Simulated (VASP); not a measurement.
# NbRh (C2/m) in VASP: notebook

Runs on NbRh. Level: PBEsol. Tasks: electric field gradients.

Program: VASP 6.6.1. These are calculated values, not measurements. Logs are shortened: lines on timing, memory, paths and dates and some standing lists are left out, and cuts for length are marked.

### 1 The cell of the first run

Symmetry: C2/m, No. 12, monoclinic system. The conventional cell has a = 4.039 Å, b = 3.999 Å, c = 3.809 Å, α = 90.00°, β = 90.81°, γ = 90.00°. Within 3.6 Å of Nb (site symmetry 2/m) lie 8 Rh at 2.76 to 2.80 Å and 4 Nb at 2.84 Å. Rh (site symmetry 2/m) has 8 Nb at 2.76 to 2.80 Å and 4 Rh at 2.84 Å within 3.6 Å.

### 2 Electric field gradients, PBEsol (equal xy, yz and zx shear strains of +1 %)

Input file INCAR:

```
SYSTEM = NbRh
PREC = Accurate ; ENCUT = 400
EDIFF = 1E-8 ; ISMEAR = -1
SIGMA = 0.05 ; LREAL = .FALSE.
LASPH = .TRUE. ; NELM = 120
ALGO = Normal ; ISIF = 2
LWAVE = .FALSE. ; LCHARG = .FALSE.
GGA = PS ; LEFG = .TRUE.
NBANDS = 21 ; GGA_COMPAT = .FALSE.
```

Input file KPOINTS:

```
Automatic mesh
0
G
  14 14 11
  0 0 0
```

Input file POSCAR:

```
NbRh
1.0
    2.8420000000      0.0142100000      0.0142100000
    0.0142100000      2.8420000000      0.0142100000
    0.0190450000      0.0190450000      3.8090000000
Nb Rh
1 1
Direct
    0.0000000000      0.0000000000      0.0000000000
    0.5000000000      0.5000000000      0.5000000000
```

Potentials or basis: VASP PAW PBE potentials, release 64 (Nb_sv, Rh_pv).

Run with:

```
$ cat potpaw_PBE.64/Nb_sv/POTCAR potpaw_PBE.64/Rh_pv/POTCAR > POTCAR
$ mpirun -np 1 vasp_std > vasp.out
```

OUTCAR:

```text
SYSTEM = NbRh
   PREC = Accurate
   ENCUT = 400
   EDIFF = 1E-8
   ISMEAR = -1
   LREAL = .FALSE.
   LASPH = .TRUE.
   NELM = 120
   ISIF = 2
   GGA = PS

 ion  position               nearest neighbor table
   1  0.000  0.000  0.000-   2 2.76   2 2.76   2 2.76   2 2.76   2 2.76   2 2.76   2 2.80   2 2.80

   2  0.500  0.500  0.500-   1 2.76   1 2.76   1 2.76   1 2.76   1 2.76   1 2.76   1 2.80   1 2.80

  LATTYP: Found a base centered monoclinic cell.
 ALAT       =     4.0393908977
 B/A-ratio  =     0.9900252466
 C/A-ratio  =     0.9429875247
 COS(beta)  =    -0.0141062544

  Lattice vectors:

 A1 = (  -2.8420000000,  -0.0142100000,  -0.0142100000)
 A2 = (  -0.0142100000,  -2.8420000000,  -0.0142100000)
 A3 = (   0.0190450000,   0.0190450000,   3.8090000000)

Analysis of symmetry for initial positions (statically):
=====================================================================
 Subroutine PRICEL returns:
 Original cell was already a primitive cell.

 Routine SETGRP: Setting up the symmetry group for a
 base centered monoclinic supercell.

 Subroutine GETGRP returns: Found  4 space group operations
 (whereof  4 operations were pure point group operations)
 out of a pool of  4 trial point group operations.

The static configuration has the point symmetry C_2h.

Analysis of symmetry for dynamics (positions and initial velocities):
=====================================================================
 Subroutine PRICEL returns:
 Original cell was already a primitive cell.

 Routine SETGRP: Setting up the symmetry group for a
 base centered monoclinic supercell.

 Subroutine GETGRP returns: Found  4 space group operations
 (whereof  4 operations were pure point group operations)
 out of a pool of  4 trial point group operations.

The dynamic configuration has the point symmetry C_2h.

 Subroutine INISYM returns: Found  4 space group operations
 (whereof  4 operations are pure point group operations),
 and found     1 'primitive' translations

----------------------------------------------------------------------------------------

                                     Primitive cell

  volume of cell :      30.7629

  direct lattice vectors                    reciprocal lattice vectors
     2.842000000  0.014210000  0.014210000     0.351882390 -0.001750659 -0.001750659
     0.014210000  2.842000000  0.014210000    -0.001750659  0.351882390 -0.001750659
     0.019045000  0.019045000  3.809000000    -0.001306215 -0.001306215  0.262549161

  length of vectors
     2.842071049  2.842071049  3.809095224     0.351891100  0.351891100  0.262555659

  position of ions in fractional coordinates (direct lattice)
     0.000000000  0.000000000  0.000000000
     0.500000000  0.500000000  0.500000000

  ion indices of the primitive-cell ions
   primitive index   ion index
                 1           1
                 2           2

----------------------------------------------------------------------------------------

 KPOINTS: Automatic mesh

Automatic generation of k-mesh.
 Grid dimensions read from file:
 generate k-points for:   14   14   11

 Generating k-lattice:

  Cartesian coordinates                     Fractional coordinates (reciprocal lattice)
     0.025134456 -0.000125047 -0.000125047     0.071428571  0.000000000 -0.000000000
    -0.000125047  0.025134456 -0.000125047     0.000000000  0.071428571 -0.000000000
    -0.000118747 -0.000118747  0.023868106    -0.000000000 -0.000000000  0.090909091

  Length of vectors
     0.025135079  0.025135079  0.023868696

  Shift w.r.t. Gamma in fractional coordinates (k-lattice)
     0.000000000  0.000000000  0.000000000

 Subroutine IBZKPT returns following result:
 ===========================================

 Found    582 irreducible k-points:

 Following reciprocal coordinates:
            Coordinates               Weight
  0.000000  0.000000  0.000000      1.000000
  0.071429  0.000000 -0.000000      4.000000
  0.142857  0.000000  0.000000      4.000000
  0.214286  0.000000 -0.000000      4.000000
  0.285714  0.000000 -0.000000      4.000000
  0.357143  0.000000 -0.000000      4.000000
[... 16 lines left out ...]
  0.214286  0.142857  0.000000      4.000000
  0.285714  0.142857 -0.000000      4.000000
 [... further k-points ...]
   k-points           NKPTS =    582   k-points in BZ     NKDIM =    582   number of bands    NBANDS=     21
   number of dos      NEDOS =    301   number of ions     NIONS =      2
   total plane-waves  NPLWV =  11200
   dimension x,y,z NGX =    20 NGY =   20 NGZ =   28
   dimension x,y,z NGXF=    40 NGYF=   40 NGZF=   56
   ions per type =               1   1
   NGX,Y,Z   is equivalent  to a cutoff of  11.70, 11.70, 12.22 a.u.
   NGXF,Y,Z  is equivalent  to a cutoff of  23.40, 23.40, 24.44 a.u.
 SYSTEM =  NbRh
   PREC   = accura    normal or accurate (medium, high low for compatibility)
   ISTART =      0    job   : 0-new  1-cont  2-samecut
   ICHARG =      2    charge: 1-file 2-atom 10-const
   ISPIN  =      1    spin polarized calculation?
   LNONCOLLINEAR =      F non collinear calculations
   LSORBIT =      F    spin-orbit coupling
   LASPH  =      T    aspherical Exc in radial PAW
   ENCUT  =  400.0 eV  29.40 Ry    5.42 a.u.   4.63  4.63  6.21*2*pi/ulx,y,z
   NELM   =    120;   NELMIN=  2; NELMDL= -5     # of ELM steps
   EDIFF  = 0.1E-07   stopping-criterion for ELM
   LREAL  =      F    real-space projection
   EDIFFG = 0.1E-06   stopping-criterion for IOM
   NSW    =      0    number of steps for IOM
   IBRION =     -1    ionic relax: 0-MD 1-quasi-New 2-CG
   NFREE  =      0    steps in history (QN), initial steepest desc. (CG)
   ISIF   =      2    stress and relaxation
   ISYM   =      2    0-nonsym 1-usesym 2-fastsym
   POTIM  = 0.5000    time-step for ionic-motion
   TEBEG  =    0.0;   TEEND  =   0.0 temperature during run
   PSTRESS=    0.0 pullay stress
   NELECT =      28.0000    total number of electrons
   NUPDOWN=      -1.0000    fix difference up-down
   EMIN   =  10.00;   EMAX   =-10.00  energy-range for DOS
   EFERMI =   0.00;   METHOD = LEGACY
   ISMEAR =    -1;   SIGMA  =   0.05  broadening in eV -4-tet -1-fermi 0-gaus
   EFERMI_NEDOS =   21; number of points for ismear=-14 and -15
   IALGO  =     38    algorithm
   IMIX   =      4    mixing-type and parameters
     AMIX     =   0.40;   BMIX     =  1.00
     AMIX_MAG =   1.60;   BMIX_MAG =  1.00
  volume/ion in A,a.u.               =      15.38       103.80
  Fermi-wavevector in a.u.,A,eV,Ry     =   1.586543  2.998132 34.247496  2.517120
  Thomas-Fermi vector in A             =   2.685838
   LORBIT       =      0    0 simple, 1 ext, 2 COOP (PROOUT), +10 PAW based schemes
   GGA     = PS    functional components
   LHFCALC =     F    Hartree Fock is set to
   AEXX    =    0.0000 exact exchange contribution
   IVDW    =     0    specifies the selected vdW correction
   LEPSILON=     F    determine dielectric tensor
   LRPA    =     F    only Hartree local field effects (RPA)
 non-spin polarized calculation
  energy-cutoff  :      400.00
  volume of cell :       30.76
 maximum number of plane-waves:       579
   NGX =  9   NGY =  9   NGZ = 13

 number of electron      28.0000000 magnetization

 Free energy of the ion-electron system (eV)
  ---------------------------------------------------
  ext. energy  EPLUGINS =         0.00000000
  ---------------------------------------------------
  free energy    TOTEN  =       -19.94360805 eV

  energy without entropy =      -19.92938022  energy(sigma->0) =      -19.93649414

 E-fermi :  11.9828     XC(G=0): -13.5064

 val. band max:       11.9821295519   @ k =  -0.1429  -0.2143   0.2727
 cond. band min:      11.9834378088   @ k =  -0.4286   0.3571   0.1818
 fundamental gap:      0.0013082570
 Fermi energy:        11.9827947848

 k-point     1 :       0.0000    0.0000    0.0000
  band No.  band energies     occupation
      1     -42.7959      2.00000
      2     -34.4426      2.00000
      3     -34.2322      2.00000
      4     -34.2244      2.00000
      5     -18.8945      2.00000
      6     -18.3603      2.00000
[... 13 lines left out ...]
     20      23.8923      0.00000
     21      24.0232      0.00000

 k-point     2 :       0.0714    0.0000   -0.0000
  band No.  band energies     occupation
      1     -42.7904      2.00000
      2     -34.4412      2.00000
      3     -34.2405      2.00000
      4     -34.2263      2.00000
      5     -18.8908      2.00000
      6     -18.4086      2.00000
[... 13 lines left out ...]
     20      23.4468      0.00000
     21      24.3281      0.00000
[... 487 lines left out ...]
      5     -18.8465      2.00000
      6     -18.7419      2.00000
[... 13 lines left out ...]
     20      21.9892      0.00000
     21      24.4572      0.00000

 k-point    24 :       0.2857    0.1429   -0.0000
  band No.  band energies     occupation
      1     -42.7070      2.00000
      2     -34.4205      2.00000
      3     -34.3594      2.00000
      4     -34.2580      2.00000
      5     -18.9633      2.00000
      6     -18.8273      2.00000
[... 13 lines left out ...]
     20      22.7980      0.00000
     21      25.0139      0.00000

 [... further k-points ...]
[... 5 lines left out ...]
  --------------------------------------------------------------------------------------
  -------------------------------------------------------------------------------------
  Total       -0.4434758     -0.4434758     -0.0761586     -0.0668109     -0.2156821     -0.2156821
  in kB      -23.0969095    -23.0969095     -3.9664583     -3.4796172    -11.2330598    -11.2330587
  external PRESSURE =     -16.7200924 kB  Pullay stress =       0.0000000 kB

 VOLUME and BASIS-vectors are now :
 -----------------------------------------------------------------------------
  energy-cutoff  :      400.00
  volume of cell :       30.76
      direct lattice vectors                 reciprocal lattice vectors
     2.842000000  0.014210000  0.014210000     0.351882390 -0.001750659 -0.001750659
     0.014210000  2.842000000  0.014210000    -0.001750659  0.351882390 -0.001750659
     0.019045000  0.019045000  3.809000000    -0.001306215 -0.001306215  0.262549161

 POSITION                                       TOTAL-FORCE (eV/Angst)
 -----------------------------------------------------------------------------------
      0.00000      0.00000      0.00000         0.000000     -0.000000      0.000000
      1.43763      1.43763      1.91871        -0.000000      0.000000      0.000000
 -----------------------------------------------------------------------------------
    total drift:                               -0.000000      0.000000      0.000000

  FREE ENERGIE OF THE ION-ELECTRON SYSTEM (eV)
  ---------------------------------------------------
  free  energy   TOTEN  =       -19.9436080546 eV

  energy  without entropy=      -19.9293802220  energy(sigma->0) =      -19.93649414

 Electric field gradients (V/A^2)
---------------------------------------------------------------------
 ion       V_xx      V_yy      V_zz      V_xy      V_xz      V_yz
---------------------------------------------------------------------
   1      10.515    10.515   -21.030     0.011     2.406     2.406
   2     -14.379   -14.379    28.758    -2.129    -2.501    -2.501
---------------------------------------------------------------------

 Electric field gradients after diagonalization (V/A^2)
 (convention: |V_zz| > |V_xx| > |V_yy|)
----------------------------------------------------------------------
 ion       V_xx      V_yy      V_zz     asymmetry (V_yy - V_xx)/ V_zz
----------------------------------------------------------------------
   1      10.888    10.505   -21.393       0.018
   2     -16.783   -12.250    29.033       0.156
----------------------------------------------------------------------

           NMR quadrupolar parameters

 Cq : quadrupolar parameter    Cq=e*Q*V_zz/h
 eta: asymmetry parameters     (V_yy - V_xx)/ V_zz
 Q  : nuclear electric quadrupole moment in mb (millibarn)
----------------------------------------------------------------------
 ion       Cq(MHz)       eta       Q (mb)
----------------------------------------------------------------------
   1      -0.052       0.018       1.000
   2       0.070       0.156       1.000
----------------------------------------------------------------------
```

It took 4.4 min on 1 thread of Oxide Virtual Turin-like, shared host; peak memory 0.31 GiB.

What came out:

| Property | Result |
| --- | --- |
| Free energy | -19.9436 eV |
| Pressure | -1.7 GPa |
| Band gap on the k mesh | zero (bands 14 and 15 overlap by 4.58 eV) |
| Largest electric field gradient by atom | Nb -21.4; Rh +29.0 V/Å² |

Electric field gradients, principal values (V/Å²):
```csv
atom,least,middle,greatest (by size)
1 Nb,10.505,10.888,-21.393
2 Rh,-12.250,-16.783,29.033
```

Caveat: the cell differs from its parent crystal (equal xy, yz and zx shear strains of +1 %); without QUAD_EFG the Cq values of the log hold for a quadrupole moment of 1 mb, not for the nuclei; the PAW data sets were made with another functional, which shifts forces and pressure a little.

### 3 Electric field gradients, PBEsol (equal xy, yz and zx shear strains of +2 %)

Input file INCAR:

```
SYSTEM = NbRh
PREC = Accurate
ENCUT = 400
EDIFF = 1E-8
ISMEAR = -1
SIGMA = 0.05
LREAL = .FALSE.
LASPH = .TRUE.
NELM = 120
ALGO = Normal
ISIF = 2
LWAVE = .FALSE.
LCHARG = .FALSE.
GGA = PS
LEFG = .TRUE.
NBANDS = 21
GGA_COMPAT = .FALSE.
```

KPOINTS is that of step 2.

Input file POSCAR:

```
NbRh
1.0
    2.8420000000      0.0284200000      0.0284200000
    0.0284200000      2.8420000000      0.0284200000
    0.0380900000      0.0380900000      3.8090000000
Nb Rh
1 1
Direct
    0.0000000000      0.0000000000      0.0000000000
    0.5000000000      0.5000000000      0.5000000000
```

Potentials or basis: VASP PAW PBE potentials, release 64 (Nb_sv, Rh_pv).

Run with:

```
$ cat potpaw_PBE.64/Nb_sv/POTCAR potpaw_PBE.64/Rh_pv/POTCAR > POTCAR
$ mpirun -np 1 vasp_std > vasp.out
```

OUTCAR:

```text
SYSTEM = NbRh
   PREC = Accurate
   ENCUT = 400
   EDIFF = 1E-8
   ISMEAR = -1
   LREAL = .FALSE.
   LASPH = .TRUE.
   NELM = 120
   ISIF = 2
   GGA = PS

 ion  position               nearest neighbor table
   1  0.000  0.000  0.000-   2 2.74   2 2.74   2 2.75   2 2.75   2 2.75   2 2.75   2 2.82   2 2.82

   2  0.500  0.500  0.500-   1 2.74   1 2.74   1 2.75   1 2.75   1 2.75   1 2.75   1 2.82   1 2.82

  LATTYP: Found a base centered monoclinic cell.
 ALAT       =     4.0597848143
 B/A-ratio  =     0.9801019455
 C/A-ratio  =     0.9383208853
 COS(beta)  =    -0.0281386778

[... 792 lines left out ...]
  free  energy   TOTEN  =       -19.9361475217 eV

  energy  without entropy=      -19.9220607072  energy(sigma->0) =      -19.92910411

 Electric field gradients (V/A^2)
---------------------------------------------------------------------
 ion       V_xx      V_yy      V_zz      V_xy      V_xz      V_yz
---------------------------------------------------------------------
   1      10.647    10.647   -21.294     0.175     4.984     4.984
   2     -14.106   -14.106    28.213    -3.795    -4.582    -4.582
---------------------------------------------------------------------

 Electric field gradients after diagonalization (V/A^2)
 (convention: |V_zz| > |V_xx| > |V_yy|)
----------------------------------------------------------------------
 ion       V_xx      V_yy      V_zz     asymmetry (V_yy - V_xx)/ V_zz
----------------------------------------------------------------------
   1      12.300    10.472   -22.772       0.080
   2     -18.794   -10.312    29.106       0.291
----------------------------------------------------------------------

           NMR quadrupolar parameters

 Cq : quadrupolar parameter    Cq=e*Q*V_zz/h
 eta: asymmetry parameters     (V_yy - V_xx)/ V_zz
 Q  : nuclear electric quadrupole moment in mb (millibarn)
----------------------------------------------------------------------
 ion       Cq(MHz)       eta       Q (mb)
----------------------------------------------------------------------
   1      -0.055       0.080       1.000
   2       0.070       0.291       1.000
----------------------------------------------------------------------
```

OSZICAR:

```text
N       E                     dE             d eps       ncg     rms          rms(c)
DAV:   1     0.266818464790E+03    0.26682E+03   -0.14640E+04 24548   0.122E+03
DAV:   2    -0.122190624890E+02   -0.27904E+03   -0.27192E+03 26736   0.445E+02
DAV:   3    -0.207156553754E+02   -0.84966E+01   -0.82229E+01 34035   0.752E+01
DAV:   4    -0.211248098815E+02   -0.40915E+00   -0.40730E+00 35493   0.139E+01
DAV:   5    -0.211341360481E+02   -0.93262E-02   -0.93245E-02 33672   0.189E+00    0.120E+01
DAV:   6    -0.200784712817E+02    0.10557E+01   -0.25273E+00 30395   0.146E+01    0.352E+00
DAV:   7    -0.200565257676E+02    0.21946E-01   -0.13752E+00 38753   0.771E+00    0.322E+00
DAV:   8    -0.199356753110E+02    0.12085E+00   -0.53319E-01 28022   0.484E+00    0.104E+00
DAV:   9    -0.199362714814E+02   -0.59617E-03   -0.20343E-02 29423   0.140E+00    0.962E-02
DAV:  10    -0.199361264604E+02    0.14502E-03   -0.10345E-03 31257   0.266E-01    0.434E-02
DAV:  11    -0.199361479850E+02   -0.21525E-04   -0.57271E-05 35253   0.637E-02    0.125E-02
DAV:  12    -0.199361482159E+02   -0.23096E-06   -0.54439E-06 32940   0.170E-02    0.571E-03
DAV:  13    -0.199361476652E+02    0.55071E-06   -0.48672E-07 33989   0.663E-03    0.918E-04
DAV:  14    -0.199361474915E+02    0.17377E-06   -0.20030E-08 24421   0.142E-03    0.212E-04
DAV:  15    -0.199361475184E+02   -0.26915E-07   -0.40798E-09 19098   0.637E-04    0.846E-05
DAV:  16    -0.199361475217E+02   -0.33742E-08   -0.12661E-09 15987   0.275E-04
   1 F= -.19936148E+02 E0= -.19929104E+02  d E =-.140868E-01
```

stdout:

```text
POSCAR found type information on POSCAR NbRh
 POSCAR found :  2 types and       2 ions
 scaLAPACK will be used
 -----------------------------------------------------------------------------
|                                                                             |
|                                                                             |
|     You enforced a specific xc type in the INCAR file but a different       |
|     I HOPE YOU KNOW WHAT YOU ARE DOING!                                     |
|                                                                             |
 -----------------------------------------------------------------------------

 LDA part: xc-table for (Slater+PW92), standard interpolation
 POSCAR, INCAR and KPOINTS ok, starting setup
 FFT: planning ... GRIDC
 FFT: planning ... GRID_SOFT
 FFT: planning ... GRID
 WAVECAR not read
 entering main loop
ion   1

ion   2
```

Wall time 4 min (1 thread of Oxide Virtual Turin-like, shared host); peak memory 0.3 GiB.

Results:

```
Free energy                             : -19.9361 eV
Pressure                                : -1.5 GPa
Band gap on the k mesh                  : zero (bands 14 and 15 overlap by 4.48 eV)
Largest electric field gradient by atom : Nb -22.8; Rh +29.1 V/Å²
```

Stress tensor (GPa, compression positive):
```
-2.19 -0.69 -2.25
-0.69 -2.19 -2.25
-2.25 -2.25 -0.11
```

Levels at points of the mesh, in eV from the Fermi level:
| k point | band 10 | band 11 | band 12 | band 13 | band 14 | band 15 | band 16 | band 17 | band 18 | band 19 |
| --- | --- | --- | --- | --- | --- | --- | --- | --- | --- | --- |
| (0.00, 0.00, 0.00) | -5.04 | -2.40 | -2.20 | -0.91 | -0.70 | 1.20 | 4.06 | 4.27 | 4.43 | 4.45 |
| (0.50, 0.00, 0.00) | -3.09 | -3.01 | -1.81 | -1.63 | -1.45 | -1.32 | 1.24 | 2.57 | 2.81 | 7.22 |
| (0.50, 0.50, 0.00) | -4.94 | -4.94 | 0.54 | 1.39 | 3.16 | 3.54 | 3.59 | 3.79 | 3.91 | 6.04 |

Electric field gradients, principal values (V/Å²):
| atom | least | middle | greatest (by size) |
| --- | --- | --- | --- |
| 1 Nb | 10.472 | 12.300 | -22.772 |
| 2 Rh | -10.312 | -18.794 | 29.106 |

Caveat: the cell differs from its parent crystal (equal xy, yz and zx shear strains of +2 %); without QUAD_EFG the Cq values of the log hold for a quadrupole moment of 1 mb, not for the nuclei; the PAW data sets were made with another functional, which shifts forces and pressure a little.
